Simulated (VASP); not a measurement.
# BiAs: electronic free energy of the static lattice less the lowest against volume, fitted and tested on a withheld row

System: BiAs, 1 Bi and 1 As in the cell, space group Fm-3m. It takes the structure of a Materials Project entry for AsP (space group 160 there), with some of its atoms replaced by other elements, volume scaled by an estimate. From the study “BiAs: structure and properties in VASP”.

Method: RPBE with D3(BJ); plane waves and PAW (Bi_d, As); invented cell (VASP 6.6.1). Settings shared by all rows: PAW datasets (Bi_d, As), PAW release PBE 64, 8×8×8 k-mesh, ENCUT 400 eV, ISMEAR -1, SIGMA 0.05 eV. The other levels ran on the cell relaxed with RPBE + D3(BJ), and without spin-orbit coupling unless named. The k-sampling is coarse for a metal, so the Fermi level, pressures and the shape of the cell carry errors. All values are for a static lattice at zero temperature.

Each row is one run; the cell is scaled evenly and the fractional positions agree within 0.0002.

Results; the value marked ? is withheld:

```tsv
volume (Å³/atom)	electronic free energy of the static lattice less the lowest (meV/atom)
20.314	32.19
20.747	13.87
21.179	?
21.611	0.00
22.043	2.83
22.475	11.33
22.908	24.89
```

Q: What electronic free energy of the static lattice less the lowest should the row at volume = 21.179 Å³/atom hold? Fit a suitable law to the other rows.

**Law.** Energy against volume follows the Birch–Murnaghan form, which is a polynomial in the Eulerian strain: third order, a cubic in t = (V/21.611)^(−2/3) − 1. In symbols, E = c0 + c1 t + c2 t² + c3 t³, with electronic free energy of the static lattice less the lowest in meV/atom.

**Fit.** Least squares on 6 rows gives c0 = -0.0064178, c1 = 13.4401, c2 = 17651.9 and c3 = 4107.61.

```tsv
volume (Å³/atom)	t	computed	fit	computed − fit
20.314	0.042125	32.19	32.190	0.000
20.747	0.027574	13.87	13.871	-0.001
21.611	0	0.00	-0.006	0.006
22.043	-0.013108	2.83	2.841	-0.011
22.475	-0.025796	11.33	11.322	0.008
22.908	-0.038111	24.89	24.892	-0.002
```

The slope vanishes at t = -3.81e-4, so the minimum lies at V = 21.611 × (1 + t)^(−3/2) = 21.62 Å³/atom. There B = V d²E/dV² = (4/9)(1 + t)² (d²E/dt²) / V = 116 GPa.

**Prediction.** At volume = 21.179 Å³/atom, t = 0.013553, so the law predicts 3.428 meV/atom. The computed value is 3.40 meV/atom, 0.028 below the prediction. The row lies between fitted rows, so this is an interpolation. The miss is 4.5 times the rms residual of the fit, 0.006.

Wall times in the study that this comes from, which may hold more runs than are used here (VASP, SCF, RPBE+D3(BJ), BiAs, 2 atoms, k-mesh 8×8×8, cutoff 400 eV): 7 runs, 12 to 16 s each, on 1 MPI rank of Intel Xeon 6975P-C (Granite Rapids), shared host.

[Lines on the potential files, build, host, timing and source positions are cut from VASP's logs without a mark.]

[Logs are printed without paths, hosts, clocks, repeated set-up lines and the standing remarks that a program may print on its own settings, such as how far it seeks lower states.]

[Hosts, paths, dates, database ids (printed as entryN), source tags and the programs' standing remarks are cut or masked in the printed files.]

[A measured line is paired with the nearest computed mode of its activity, which favours agreement.]

[In band tables of VASP the shares of atoms and orbitals are scaled to a sum of 1 inside the atoms' spheres.]
